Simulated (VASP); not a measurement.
# KCaCl3 (Cmmm) in VASP: a series of runs, part 2 of 2

VASP 6.6.1.

## (3) Single point, PBEsol (strain +0.0100 x Voigt [0, 0, 0, 0, 0, 1])

Contents of INCAR:

```
PREC = Accurate ; ENCUT = 520
EDIFF = 1E-6 ; ISMEAR = 0
SIGMA = 0.05 ; LREAL = F
LASPH = T ; NELM = 80
ALGO = Normal ; ISIF = 2
LWAVE = F ; LCHARG = F
GGA = PS ; NBANDS = 28
```

Contents of KPOINTS:

```
regular mesh
0
Gamma
  4 4 4
```

Contents of POSCAR:

```
KCaCl3
1.0
    5.3057653136      0.0265288266      0.0000000000
    0.0265288266      5.3057653136      0.0000000000
    0.0000000000      0.0000000000      5.3057653136
K Ca Cl
1 1 3
Direct
    0.0000000000      0.0000000000      0.0000000000
    0.5000000000      0.5000000000      0.5000000000
    0.0000000000      0.5000000000      0.5000000000
    0.5000000000      0.0000000000      0.5000000000
    0.5000000000      0.5000000000      0.0000000000
```

Potentials or basis: VASP PAW PBE potentials, release 64 (K_sv, Ca_sv, Cl).

The run is started by

```bash
> cat potpaw_PBE.64/K_sv/POTCAR potpaw_PBE.64/Ca_sv/POTCAR potpaw_PBE.64/Cl/POTCAR > POTCAR
> mpirun -np 1 vasp_std > vasp.out
```

OUTCAR:

```text
PREC = Accurate
   ENCUT = 520
   EDIFF = 1E-6
   ISMEAR = 0
   LREAL = F
   LASPH = T
   NELM = 80
   ISIF = 2
   GGA = PS

 ion  position               nearest neighbor table
   1  0.000  0.000  0.000-
   2  0.500  0.500  0.500-   5 2.65   5 2.65   3 2.65   4 2.65   4 2.65   3 2.65
   3  0.000  0.500  0.500-   2 2.65   2 2.65
   4  0.500  0.000  0.500-   2 2.65   2 2.65
   5  0.500  0.500  0.000-   2 2.65   2 2.65

  LATTYP: Found a base centered orthorhombic cell.
 ALAT       =     7.4659678389
 B/A-ratio  =     1.0100502513
 C/A-ratio  =     0.7106600816

  Lattice vectors:

 A1 = (  -0.0265288266,  -5.3057653136,   0.0000000000)
 A2 = (   5.3057653136,   0.0265288266,   0.0000000000)
 A3 = (   0.0000000000,   0.0000000000,   5.3057653136)

Analysis of symmetry for initial positions (statically):
=====================================================================
 Subroutine PRICEL returns:
 Original cell was already a primitive cell.

 Routine SETGRP: Setting up the symmetry group for a
 base centered orthorhombic supercell.

 Subroutine GETGRP returns: Found  8 space group operations
 (whereof  8 operations were pure point group operations)
 out of a pool of  8 trial point group operations.

The static configuration has the point symmetry D_2h.

Analysis of symmetry for dynamics (positions and initial velocities):
=====================================================================
 Subroutine PRICEL returns:
 Original cell was already a primitive cell.

 Routine SETGRP: Setting up the symmetry group for a
 base centered orthorhombic supercell.

 Subroutine GETGRP returns: Found  8 space group operations
 (whereof  8 operations were pure point group operations)
 out of a pool of  8 trial point group operations.

The dynamic configuration has the point symmetry D_2h.

[... 116 lines left out ...]
   EFERMI_NEDOS =   21; number of points for ismear=-14 and -15
   IALGO  =     38    algorithm
   IMIX   =      4    mixing-type and parameters
     AMIX     =   0.40;   BMIX     =  1.00
     AMIX_MAG =   1.60;   BMIX_MAG =  1.00
  volume/ion in A,a.u.               =      29.87       201.59
  Fermi-wavevector in a.u.,A,eV,Ry     =   1.055238  1.994111 15.150457  1.113527
  Thomas-Fermi vector in A             =   2.190429
   LORBIT       =      0    0 simple, 1 ext, 2 COOP (PROOUT), +10 PAW based schemes
   GGA     = PS    functional components
   LHFCALC =     F    Hartree Fock is set to
   AEXX    =    0.0000 exact exchange contribution
   IVDW    =     0    specifies the selected vdW correction
   LEPSILON=     F    determine dielectric tensor
   LRPA    =     F    only Hartree local field effects (RPA)
 non-spin polarized calculation
 Gauss-broadening in eV      SIGMA  =   0.05
  energy-cutoff  :      520.00
  volume of cell :      149.36
 maximum number of plane-waves:      4036
   NGX = 19   NGY = 19   NGZ = 19

 number of electron      39.9999980 magnetization

 Free energy of the ion-electron system (eV)
  ---------------------------------------------------
  ext. energy  EPLUGINS =         0.00000000
  ---------------------------------------------------
  free energy    TOTEN  =       -20.22899844 eV

  energy without entropy =      -20.22899844  energy(sigma->0) =      -20.22899844

 E-fermi :  -0.7116     XC(G=0):  -7.9220

 val. band max:       -0.9286179553   @ k =   0.5000   0.5000   0.5000
 cond. band min:       3.8121821491   @ k =   0.0000   0.0000   0.0000
 fundamental gap:      4.7408001044
 Fermi energy:        -0.7116303208

 k-point     1 :       0.0000    0.0000    0.0000
  band No.  band energies     occupation
      1     -38.6356      2.00000
      2     -29.0531      2.00000
      3     -19.8082      2.00000
      4     -19.8070      2.00000
      5     -19.8057      2.00000
      6     -13.8804      2.00000
[... 640 lines left out ...]
     27       6.7950      0.00000
     28       8.8931      0.00000

------------------------ aborting loop because EDIFF is reached ----------------------------------------

  FORCE on cell =-STRESS in cart. coord.  units (eV):
  Direction    XX          YY          ZZ          XY          YZ          ZX
  --------------------------------------------------------------------------------------
  -------------------------------------------------------------------------------------
  Total        0.0591457      0.0591457      0.0592991     -0.0706338      0.0000000      0.0000000
  in kB        0.6344544      0.6344544      0.6361005     -0.7576869      0.0000000      0.0000000
  external PRESSURE =       0.6350031 kB  Pullay stress =       0.0000000 kB

 VOLUME and BASIS-vectors are now :
 -----------------------------------------------------------------------------
  energy-cutoff  :      520.00
  volume of cell :      149.36
      direct lattice vectors                 reciprocal lattice vectors
     5.305765314  0.026528827  0.000000000     0.188478936 -0.000942395  0.000000000
     0.026528827  5.305765314  0.000000000    -0.000942395  0.188478936  0.000000000
     0.000000000  0.000000000  5.305765314     0.000000000  0.000000000  0.188474224

 POSITION                                       TOTAL-FORCE (eV/Angst)
 -----------------------------------------------------------------------------------
      0.00000      0.00000      0.00000        -0.000000      0.000000      0.000000
      2.66615      2.66615      2.65288         0.000000      0.000000      0.000000
      0.01326      2.65288      2.65288        -0.000000      0.000000      0.000000
      2.65288      0.01326      2.65288        -0.000000      0.000000      0.000000
      2.66615      2.66615      0.00000        -0.000000      0.000000      0.000000
 -----------------------------------------------------------------------------------
    total drift:                                0.000000      0.000000     -0.000000

  FREE ENERGIE OF THE ION-ELECTRON SYSTEM (eV)
  ---------------------------------------------------
  free  energy   TOTEN  =       -20.2289984445 eV

  energy  without entropy=      -20.2289984445  energy(sigma->0) =      -20.22899844
```

stdout:

```text
POSCAR found type information on POSCAR K CaCl
 POSCAR found :  3 types and       5 ions
 scaLAPACK will be used
 -----------------------------------------------------------------------------
|                                                                             |
|                                                                             |
|     You enforced a specific xc type in the INCAR file but a different       |
|     I HOPE YOU KNOW WHAT YOU ARE DOING!                                     |
|                                                                             |
 -----------------------------------------------------------------------------

 LDA part: xc-table for (Slater+PW92), standard interpolation
 POSCAR, INCAR and KPOINTS ok, starting setup
 FFT: planning ... GRIDC
 FFT: planning ... GRID_SOFT
 FFT: planning ... GRID
 WAVECAR not read
 entering main loop
```

Run time: 65 s. Hardware: 1 thread of Intel Xeon Platinum 8488C (Sapphire Rapids), shared host; peak memory 0.28 GiB.

What came out:

* Free energy: -20.2290 eV
* Pressure: 0.1 GPa
* Band gap on the k mesh: 4.74 eV (least direct gap 5.01 eV)

Stress tensor (GPa, compression positive):
```
 0.06 -0.08  0.00
-0.08  0.06  0.00
 0.00  0.00  0.06
```

Caveat: the cell differs from its parent crystal (strain +0.0100 x Voigt [0, 0, 0, 0, 0, 1]); the PAW data sets were made with another functional, which shifts forces and pressure a little. A k mesh can miss the band edges.

## (4) Single point, PBEsol (strain +0.0150 x Voigt [0, 0, 0, 0, 0, 1])

Contents of INCAR:

```
SYSTEM = KCaCl3
ALGO = Normal
EDIFF = 1E-7
ENCUT = 520
GGA = PS
ISIF = 2
ISMEAR = 0
LASPH = .True.
LCHARG = .True.
LELF = .True.
LREAL = .False.
LVHAR = .True.
LWAVE = .False.
NBANDS = 28
NELM = 60
PREC = Accurate
SIGMA = 0.05
```

Contents of KPOINTS:

```
k-points
0
Gamma
  4 4 4
  0 0 0
```

POSCAR, as its differences from that of step 3:

```diff
@@ -2,4 +2,4 @@
 1.0
-    5.3057653136      0.0265288266      0.0000000000
-    0.0265288266      5.3057653136      0.0000000000
+    5.3057653136      0.0397932399      0.0000000000
+    0.0397932399      5.3057653136      0.0000000000
     0.0000000000      0.0000000000      5.3057653136
```

The run is started by

```bash
> cat potpaw_PBE.64/K_sv/POTCAR potpaw_PBE.64/Ca_sv/POTCAR potpaw_PBE.64/Cl/POTCAR > POTCAR
> mpirun -np 1 vasp_std > vasp.out
```

It took 68 s on 1 thread of Intel Xeon Platinum 8488C (Sapphire Rapids), shared host; peak memory 0.28 GiB.

It converged, with:

```yaml
Free_energy: -20.2286 eV
Pressure: 0.1 GPa
Band_gap_on_the_k_mesh: 4.74 eV (least direct gap 5.00 eV)
```

Stress tensor (GPa, compression positive):
```
 0.06 -0.11  0.00
-0.11  0.06  0.00
 0.00  0.00  0.06
```

Levels at points of the mesh, in eV from the valence-band top:
| k point | band 18 | band 19 | band 20 | band 21 | band 22 | band 23 |
| --- | --- | --- | --- | --- | --- | --- |
| (0.00, 0.00, 0.00) | -0.30 | -0.28 | -0.26 | 4.74 | 5.55 | 5.56 |
| (0.50, 0.00, 0.00) | -0.72 | -0.39 | -0.39 | 5.74 | 6.62 | 6.66 |
| (0.50, 0.50, 0.00) | -0.91 | -0.89 | -0.01 | 6.82 | 6.85 | 7.26 |
| (0.00, 0.00, 0.50) | -0.72 | -0.43 | -0.35 | 5.74 | 6.62 | 6.67 |
| (0.50, 0.00, 0.50) | -0.90 | -0.90 | -0.02 | 6.83 | 6.84 | 7.26 |
| (0.50, 0.50, 0.50) | -0.01 | 0.00 | 0.00 | 6.31 | 7.32 | 7.35 |

Caveat: the cell differs from its parent crystal (strain +0.0150 x Voigt [0, 0, 0, 0, 0, 1]); the PAW data sets were made with another functional, which shifts forces and pressure a little. A k mesh can miss the band edges.

## (5) Single point, PBEsol (strain +0.0050 x Voigt [0, 0, 0, 0, 0, 1])

Contents of INCAR:

```
SYSTEM = KCaCl3
ALGO = Normal
EDIFF = 1E-7
ENCUT = 520
GGA = PS
ISIF = 2
ISMEAR = 0
LASPH = .True.
LCHARG = .False.
LREAL = .False.
LWAVE = .False.
NBANDS = 28
NELM = 80
PREC = Accurate
SIGMA = 0.05
```

KPOINTS is that of step 4.

POSCAR, as its differences from that of step 4:

```diff
@@ -2,4 +2,4 @@
 1.0
-    5.3057653136      0.0397932399      0.0000000000
-    0.0397932399      5.3057653136      0.0000000000
+    5.3057653136      0.0132644133      0.0000000000
+    0.0132644133      5.3057653136      0.0000000000
     0.0000000000      0.0000000000      5.3057653136
```

The run is started by

```bash
> cat potpaw_PBE.64/K_sv/POTCAR potpaw_PBE.64/Ca_sv/POTCAR potpaw_PBE.64/Cl/POTCAR > POTCAR
> mpirun -np 1 vasp_std > vasp.out
```

Run time: 61 s. Hardware: 1 thread of Intel Xeon Platinum 8488C (Sapphire Rapids), shared host; peak memory 0.28 GiB.

Results (log left out):

| Item | Value |
| --- | --- |
| Free energy | -20.2293 eV |
| Pressure | 0.1 GPa |
| Band gap on the k mesh | 4.74 eV (least direct gap 5.02 eV) |

Levels at points of the mesh, in eV from the valence-band top:
| k point | band 17 | band 18 | band 19 | band 20 | band 21 | band 22 | band 23 | band 24 |
| --- | --- | --- | --- | --- | --- | --- | --- | --- |
| (0.00, 0.00, 0.00) | -0.56 | -0.29 | -0.28 | -0.27 | 4.74 | 5.56 | 5.56 | 5.56 |
| (0.50, 0.00, 0.00) | -0.93 | -0.72 | -0.39 | -0.39 | 5.74 | 6.63 | 6.67 | 6.77 |
| (0.50, 0.50, 0.00) | -0.95 | -0.90 | -0.90 | -0.01 | 6.83 | 6.85 | 7.26 | 7.35 |
| (0.00, 0.00, 0.50) | -0.93 | -0.72 | -0.40 | -0.38 | 5.74 | 6.63 | 6.67 | 6.77 |
| (0.50, 0.00, 0.50) | -0.95 | -0.90 | -0.90 | -0.01 | 6.84 | 6.84 | 7.26 | 7.35 |
| (0.50, 0.50, 0.50) | -1.47 | 0.00 | 0.00 | 0.00 | 6.31 | 7.34 | 7.35 | 7.36 |

Caveat: the cell differs from its parent crystal (strain +0.0050 x Voigt [0, 0, 0, 0, 0, 1]); the PAW data sets were made with another functional, which shifts forces and pressure a little. A k mesh can miss the band edges.

## (6) The runs side by side

| cell | gap on the mesh (eV) | pressure (GPa) |
| --- | --- | --- |
| a = 5.306 Å, angles 90.0, 90.0, 91.1°, 5 atoms | 4.74 | 0.1 |
| a = 5.306 Å, angles 90.0, 90.0, 89.4°, 5 atoms | 4.74 | 0.1 |
| a = 5.306 Å, angles 90.0, 90.0, 89.1°, 5 atoms | 4.74 | 0.1 |
| a = 5.306 Å, angles 90.0, 90.0, 89.7°, 5 atoms | 4.74 | 0.1 |

Alike in all rows: task single point; level PBEsol; potentials or basis VASP PAW PBE potentials, release 64 (K_sv, Ca_sv, Cl); no spin polarisation; k mesh 4 × 4 × 4; cutoff (eV) 520; smearing gaussian 0.05 eV.

Caveats: the PAW data sets were made with another functional, which shifts forces and pressure a little.

Total energies depend on the potentials used, so only differences within one code and one set of settings carry meaning.
